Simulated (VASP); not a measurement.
# MgBr2 in VASP: further runs

MgBr2 is run at these levels: PBEsol+D3(BJ); tasks: single point.

Everything below comes from runs of VASP 6.6.1. Logs are shortened: lines on timing, memory, paths and dates and some standing lists are left out, and cuts for length are marked.

## Step 1: The cell of the first run

The cell holds a slab with vacuum, 3 atoms: a = 3.774 Å, b = 3.774 Å, c = 18.130 Å, α = 90.00°, β = 90.00°, γ = 120.00°.

## Step 2: Single point, PBEsol+D3(BJ)

INCAR

```
SYSTEM = MgBr2
PREC     = Accurate       ! precision mode
ENCUT    = 520            ! plane-wave cutoff, eV
EDIFF    = 1E-7           ! SCF threshold, eV
ISMEAR   = -1             ! smearing method
SIGMA    = 0.02           ! smearing width, eV
LREAL    = .FALSE.        ! projectors in reciprocal space
LASPH    = .TRUE.         ! aspherical terms in the spheres
NELM     = 80             ! most SCF steps
ALGO     = Normal         ! electronic algorithm
ISIF     = 2              ! what is computed and relaxed
LWAVE    = .FALSE.        ! write WAVECAR
LCHARG   = .FALSE.        ! write CHGCAR
GGA      = PS             ! functional
IVDW     = 12             ! dispersion correction
NBANDS   = 15             ! bands
```

KPOINTS

```
Automatic mesh
0
G
  6 6 1
  0 0 0
```

POSCAR

```
MgBr2
1.0
    3.7741194820      0.0000000000      0.0000000000
   -1.8870597410      3.2684833483      0.0000000000
    0.0000000000      0.0000000000     18.1300000000
Br Mg
2 1
Direct
    0.3333333333      0.6666666667      0.5835081877
    0.6666666667      0.3333333333      0.4164918123
    0.0000000000      0.0000000000      0.5000000000
```

Potentials or basis: VASP PAW PBE potentials, release 64 (Br, Mg).

Command:

```
cat potpaw_PBE.64/Br/POTCAR potpaw_PBE.64/Mg/POTCAR > POTCAR
mpirun -np 1 vasp_std > vasp.out
```

OUTCAR:

```text
SYSTEM = MgBr2
   PREC = Accurate
   ENCUT = 520
   EDIFF = 1E-7
   ISMEAR = -1
   LREAL = .FALSE.
   LASPH = .TRUE.
   NELM = 80
   ISIF = 2
   GGA = PS
   IVDW = 12
 IVDW          = 12

 ion  position               nearest neighbor table
   1  0.333  0.667  0.584-   3 2.65   3 2.65   3 2.65
   2  0.667  0.333  0.416-   3 2.65   3 2.65   3 2.65
   3  0.000  0.000  0.500-   1 2.65   2 2.65   1 2.65   2 2.65   2 2.65   1 2.65

  LATTYP: Found a hexagonal cell.
 ALAT       =     3.7741194820
 C/A-ratio  =     4.8037694849

  Lattice vectors:

 A1 = (   3.7741194820,   0.0000000000,   0.0000000000)
 A2 = (  -1.8870597410,   3.2684833483,   0.0000000000)
 A3 = (   0.0000000000,   0.0000000000,  18.1300000000)

Analysis of symmetry for initial positions (statically):
=====================================================================
 Subroutine PRICEL returns:
 Original cell was already a primitive cell.

 Routine SETGRP: Setting up the symmetry group for a
 hexagonal supercell.

 Subroutine GETGRP returns: Found 12 space group operations
 (whereof 12 operations were pure point group operations)
 out of a pool of 24 trial point group operations.

The static configuration has the point symmetry D_3d.

Analysis of symmetry for dynamics (positions and initial velocities):
=====================================================================
 Subroutine PRICEL returns:
 Original cell was already a primitive cell.

 Routine SETGRP: Setting up the symmetry group for a
 hexagonal supercell.

 Subroutine GETGRP returns: Found 12 space group operations
 (whereof 12 operations were pure point group operations)
 out of a pool of 24 trial point group operations.

The dynamic configuration has the point symmetry D_3d.

 Subroutine INISYM returns: Found 12 space group operations
 (whereof 12 operations are pure point group operations),
 and found     1 'primitive' translations

----------------------------------------------------------------------------------------

                                     Primitive cell

  volume of cell :     223.6453

  direct lattice vectors                    reciprocal lattice vectors
     3.774119482  0.000000000  0.000000000     0.264962465  0.152976150  0.000000000
    -1.887059741  3.268483348  0.000000000     0.000000000  0.305952301  0.000000000
     0.000000000  0.000000000 18.130000000     0.000000000  0.000000000  0.055157198

  length of vectors
     3.774119482  3.774119482 18.130000000     0.305952301  0.305952301  0.055157198

  position of ions in fractional coordinates (direct lattice)
     0.333333333  0.666666667  0.583508188
     0.666666667  0.333333333  0.416491812
     0.000000000  0.000000000  0.500000000

  ion indices of the primitive-cell ions
   primitive index   ion index
                 1           1
                 2           2
                 3           3

----------------------------------------------------------------------------------------

 KPOINTS: Automatic mesh

Automatic generation of k-mesh.
 Grid dimensions read from file:
 generate k-points for:    6    6    1

 Generating k-lattice:

  Cartesian coordinates                     Fractional coordinates (reciprocal lattice)
     0.044160411  0.025496025  0.000000000     0.166666667  0.000000000  0.000000000
     0.000000000  0.050992050  0.000000000     0.000000000  0.166666667  0.000000000
     0.000000000  0.000000000  0.055157198     0.000000000  0.000000000  1.000000000

  Length of vectors
     0.050992050  0.050992050  0.055157198

  Shift w.r.t. Gamma in fractional coordinates (k-lattice)
     0.000000000  0.000000000  0.000000000

 Subroutine IBZKPT returns following result:
 ===========================================

 Found      7 irreducible k-points:

 Following reciprocal coordinates:
            Coordinates               Weight
  0.000000  0.000000  0.000000      1.000000
  0.166667 -0.000000  0.000000      6.000000
  0.333333 -0.000000  0.000000      6.000000
  0.500000 -0.000000  0.000000      3.000000
  0.166667  0.166667  0.000000      6.000000
  0.333333  0.166667  0.000000     12.000000
  0.333333  0.333333  0.000000      2.000000
   k-points           NKPTS =      7   k-points in BZ     NKDIM =      7   number of bands    NBANDS=     15
   number of dos      NEDOS =    301   number of ions     NIONS =      3
   total plane-waves  NPLWV = 109760
   dimension x,y,z NGX =    28 NGY =   28 NGZ =  140
   dimension x,y,z NGXF=    56 NGYF=   56 NGZF=  280
   ions per type =               2   1
   NGX,Y,Z   is equivalent  to a cutoff of  12.33, 12.33, 12.84 a.u.
   NGXF,Y,Z  is equivalent  to a cutoff of  24.67, 24.67, 25.68 a.u.
 SYSTEM =  MgBr2
   PREC   = accura    normal or accurate (medium, high low for compatibility)
   ISTART =      0    job   : 0-new  1-cont  2-samecut
   ICHARG =      2    charge: 1-file 2-atom 10-const
   ISPIN  =      1    spin polarized calculation?
   LNONCOLLINEAR =      F non collinear calculations
   LSORBIT =      F    spin-orbit coupling
   LASPH  =      T    aspherical Exc in radial PAW
   ENCUT  =  520.0 eV  38.22 Ry    6.18 a.u.   7.02  7.02 33.71*2*pi/ulx,y,z
   NELM   =     80;   NELMIN=  2; NELMDL= -5     # of ELM steps
   EDIFF  = 0.1E-06   stopping-criterion for ELM
   LREAL  =      F    real-space projection
   EDIFFG = 0.1E-05   stopping-criterion for IOM
   NSW    =      0    number of steps for IOM
   IBRION =     -1    ionic relax: 0-MD 1-quasi-New 2-CG
   NFREE  =      0    steps in history (QN), initial steepest desc. (CG)
   ISIF   =      2    stress and relaxation
   ISYM   =      2    0-nonsym 1-usesym 2-fastsym
   POTIM  = 0.5000    time-step for ionic-motion
   TEBEG  =    0.0;   TEEND  =   0.0 temperature during run
   PSTRESS=    0.0 pullay stress
   NELECT =      16.0000    total number of electrons
   NUPDOWN=      -1.0000    fix difference up-down
   EMIN   =  10.00;   EMAX   =-10.00  energy-range for DOS
   EFERMI =   0.00;   METHOD = LEGACY
   ISMEAR =    -1;   SIGMA  =   0.02  broadening in eV -4-tet -1-fermi 0-gaus
   EFERMI_NEDOS =   21; number of points for ismear=-14 and -15
   IALGO  =     38    algorithm
   IMIX   =      4    mixing-type and parameters
     AMIX     =   0.40;   BMIX     =  1.00
     AMIX_MAG =   1.60;   BMIX_MAG =  1.00
  volume/ion in A,a.u.               =      74.55       503.08
  Fermi-wavevector in a.u.,A,eV,Ry     =   0.679613  1.284282  6.284172  0.461874
  Thomas-Fermi vector in A             =   1.757862
   LORBIT       =      0    0 simple, 1 ext, 2 COOP (PROOUT), +10 PAW based schemes
   GGA     = PS    functional components
   LHFCALC =     F    Hartree Fock is set to
   AEXX    =    0.0000 exact exchange contribution
   IVDW    =    12    specifies the selected vdW correction
   LEPSILON=     F    determine dielectric tensor
   LRPA    =     F    only Hartree local field effects (RPA)
 non-spin polarized calculation
  energy-cutoff  :      520.00
  volume of cell :      223.65
 maximum number of plane-waves:      6049
 NGX is ok and might be reduce to    28
   NGX = 13   NGY = 13   NGZ = 67

 number of electron      15.9999998 magnetization

 Free energy of the ion-electron system (eV)
  ---------------------------------------------------
  ext. energy  EPLUGINS =         0.00000000
  ---------------------------------------------------
  free energy    TOTEN  =        -9.93552833 eV

  energy without entropy =       -9.93552833  energy(sigma->0) =       -9.93552833

 E-fermi :  -4.1708     XC(G=0):  -3.4288

 val. band max:       -4.6611928872   @ k =   0.0000   0.0000   0.0000
 cond. band min:       0.2016733729   @ k =   0.0000   0.0000   0.0000
 fundamental gap:      4.8628662601
 Fermi energy:        -4.1708086066

 k-point     1 :       0.0000    0.0000    0.0000
  band No.  band energies     occupation
      1     -18.4386      2.00000
      2     -17.9050      2.00000
      3      -7.7377      2.00000
      4      -5.3057      2.00000
      5      -4.9892      2.00000
      6      -4.9892      2.00000
      7      -4.6612      2.00000
      8      -4.6612      2.00000
      9       0.2017      0.00000
     10       1.3076      0.00000
     11       2.4339      0.00000
     12       2.4487      0.00000
     13       3.4824      0.00000
     14       4.3427      0.00000
     15       4.3427      0.00000

 k-point     2 :       0.1667   -0.0000    0.0000
  band No.  band energies     occupation
      1     -18.3023      2.00000
      2     -17.8267      2.00000
      3      -7.6169      2.00000
      4      -6.0228      2.00000
      5      -5.4632      2.00000
      6      -5.2404      2.00000
      7      -5.1418      2.00000
      8      -4.7689      2.00000
      9       1.1018      0.00000
     10       2.1398      0.00000
     11       2.6631      0.00000
     12       2.7930      0.00000
     13       3.4372      0.00000
     14       4.0797      0.00000
     15       4.4081      0.00000

 k-point     3 :       0.3333   -0.0000    0.0000
  band No.  band energies     occupation
      1     -17.9884      2.00000
      2     -17.6799      2.00000
      3      -7.7655      2.00000
      4      -7.2403      2.00000
      5      -6.1702      2.00000
      6      -5.6381      2.00000
      7      -5.2138      2.00000
      8      -5.0173      2.00000
      9       1.2208      0.00000
     10       2.0256      0.00000
     11       2.8061      0.00000
     12       3.6304      0.00000
     13       3.9758      0.00000
     14       4.6625      0.00000
     15       4.8771      0.00000
[... 37 lines left out ...]
 k-point     6 :       0.3333    0.1667    0.0000
  band No.  band energies     occupation
      1     -17.7959      2.00000
      2     -17.6260      2.00000
      3      -7.9348      2.00000
      4      -7.4083      2.00000
      5      -6.4671      2.00000
      6      -6.0358      2.00000
      7      -5.5430      2.00000
      8      -5.2197      2.00000
      9       1.5059      0.00000
     10       2.7393      0.00000
     11       3.1632      0.00000
     12       3.8462      0.00000
     13       4.5273      0.00000
     14       4.8585      0.00000
     15       5.4434      0.00000

 k-point     7 :       0.3333    0.3333    0.0000
  band No.  band energies     occupation
      1     -17.6477      2.00000
      2     -17.6477      2.00000
      3      -7.7055      2.00000
      4      -7.1907      2.00000
      5      -7.1907      2.00000
      6      -6.5740      2.00000
      7      -5.4271      2.00000
      8      -5.4271      2.00000
      9       1.7311      0.00000
     10       3.3177      0.00000
     11       3.3177      0.00000
     12       4.9648      0.00000
     13       5.3865      0.00000
     14       5.3865      0.00000
     15       5.5098      0.00000

------------------------ aborting loop because EDIFF is reached ----------------------------------------

 Edisp (eV)   -0.45967

 E8    (eV) :    -0.3011

  FORCE on cell =-STRESS in cart. coord.  units (eV):
  Direction    XX          YY          ZZ          XY          YZ          ZX
  --------------------------------------------------------------------------------------
  -------------------------------------------------------------------------------------
  Total      -0.04343    -0.04343    -0.03838    -0.00000     0.00000     0.00000
  in kB      -0.31114    -0.31114    -0.27492    -0.00000     0.00000     0.00000
  external pressure =       -0.30 kB  Pullay stress =        0.00 kB

 VOLUME and BASIS-vectors are now :
 -----------------------------------------------------------------------------
  energy-cutoff  :      520.00
  volume of cell :      223.65
      direct lattice vectors                 reciprocal lattice vectors
     3.774119482  0.000000000  0.000000000     0.264962465  0.152976150  0.000000000
    -1.887059741  3.268483348  0.000000000     0.000000000  0.305952301  0.000000000
     0.000000000  0.000000000 18.130000000     0.000000000  0.000000000  0.055157198

 POSITION                                       TOTAL-FORCE (eV/Angst)
 -----------------------------------------------------------------------------------
     -0.00000      2.17899     10.57900        -0.000000      0.000000     -0.009252
      1.88706      1.08949      7.55100         0.000000      0.000000      0.009252
      0.00000      0.00000      9.06500        -0.000000      0.000000      0.000000
 -----------------------------------------------------------------------------------
    total drift:                                0.000000      0.000000      0.000000

  FREE ENERGIE OF THE ION-ELECTRON SYSTEM (eV)
  ---------------------------------------------------
  free  energy   TOTEN  =       -10.3951958481 eV

  energy  without entropy=      -10.3951958481  energy(sigma->0) =      -10.39519585
```

Wall time 80 s (1 thread of Intel Xeon 8259CL, shared host); peak memory 0.32 GiB.

What came out:

```
Free energy                : -10.3952 eV
Largest force              : 0.009 eV/Å
Band gap on the k mesh     : 4.86 eV
Dispersion energy per atom : -0.153 eV
```

Forces on the atoms (eV/Å):
```
Br   0.000  0.000 -0.009
Br   0.000  0.000  0.009
Mg   0.000  0.000  0.000
```

Caveat: there is no dipole correction, which matters where the two faces differ; the PAW data sets were made with another functional, which shifts forces and pressure a little.

## Step 3: Single point, PBEsol+D3(BJ)

This run uses another cell than the first one.

INCAR

```
PREC = Accurate
ENCUT = 520
EDIFF = 1E-7
ISMEAR = -1
SIGMA = 0.02
LREAL = False
LASPH = True
NELM = 80
ALGO = Normal
ISIF = 2
LWAVE = False
LCHARG = False
GGA = PS
IVDW = 12
NBANDS = 15
```

KPOINTS

```
Automatic mesh
0
Gamma
  6 6 1
```

POSCAR

```
MgBr2
1.0
    3.8100000000      0.0000000000      0.0000000000
   -1.9050000000      3.2995567880      0.0000000000
    0.0000000000      0.0000000000     18.1300000000
Br Mg
2 1
Direct
    0.3333333330      0.6666666670      0.5863210150
    0.6666666670      0.3333333330      0.4136789850
    0.0000000000      0.0000000000      0.5000000000
```

Potentials or basis: VASP PAW PBE potentials, release 64 (Br, Mg).

Command:

```
cat potpaw_PBE.64/Br/POTCAR potpaw_PBE.64/Mg/POTCAR > POTCAR
mpirun -np 1 vasp_std > vasp.out
```

Wall time 80 s (1 thread of Intel Xeon 8259CL, shared host); peak memory 0.31 GiB.

The run converged. Its results:

| Property | Result |
| --- | --- |
| Free energy | -10.3662 eV |
| Largest force | 0.378 eV/Å |
| Band gap on the k mesh | 4.63 eV |
| Dispersion energy per atom | -0.149 eV |

Forces on the atoms (eV/Å):
```
Br   0.000  0.000 -0.378
Br   0.000  0.000  0.378
Mg   0.000  0.000  0.000
```

Levels at points of the mesh, in eV from the valence-band top:
```
           k point  band 6  band 7  band 8  band 9  band 10  band 11
(0.00, 0.00, 0.00)   -0.28    0.00    0.00    4.63     5.89     7.09
(0.50, 0.00, 0.00)   -1.05   -0.73   -0.47    5.28     6.52     7.03
```

Caveat: there is no dipole correction, which matters where the two faces differ; the PAW data sets were made with another functional, which shifts forces and pressure a little.
